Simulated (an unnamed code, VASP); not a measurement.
## BeCd in VASP and in the unnamed code

```
Be Cd
1.0
     3.06345    0.00000    0.00000
     0.00000    3.06345    0.00000
     0.00000    0.00000    3.06345
Be Cd
1 1
Direct
  0.00000 0.00000 0.00000
  0.50000 0.50000 0.50000
```

Alike in both runs: task single point; functional PBEsol; k mesh 6 × 6 × 6; occupations gaussian, width 0.1 eV; no spin polarisation.

|  | VASP | unnamed code |
| --- | --- | --- |
| version | VASP 6.6.1 | unnamed code |
| potentials or method | VASP PAW PBE potentials, release 64 (Be, Cd) | scalar-relativistic, plane waves, PAW |
| plane-wave cutoff (eV) | 520 | 420 |
| valence electrons in the cell | 14 | 22 |

```csv
,VASP,unnamed code,unnamed code less VASP
gap on the k mesh at the Fermi level (eV),none,none,-
pressure (GPa),0.7,0.2,-0.45
```

A gap of «none» marks a metal or a gap that the smearing closes. The two sets of potentials don't hold the same shells in valence.

Caveats: the PAW data sets were made with another functional, which shifts forces and pressure a little (VASP).

Time and hardware:

|  | VASP | unnamed code |
| --- | --- | --- |
| wall time | not given | 0.49 s |
| run on | 1 core | 1 thread |
| processor | Intel Xeon 6975P-C (Granite Rapids) | not recorded |
| launch command | `mpirun -np 1 vasp_std > vasp.out` | `dft run input.yaml --threads 1 --pin off --max-ram 1331MiB --backend cpu --events-out ev --progress --plain --runs-dir out` |

Each time is that of a single run on a shared host, so it is rough. A time includes anything else that the run computed. The unnamed code was a development build.
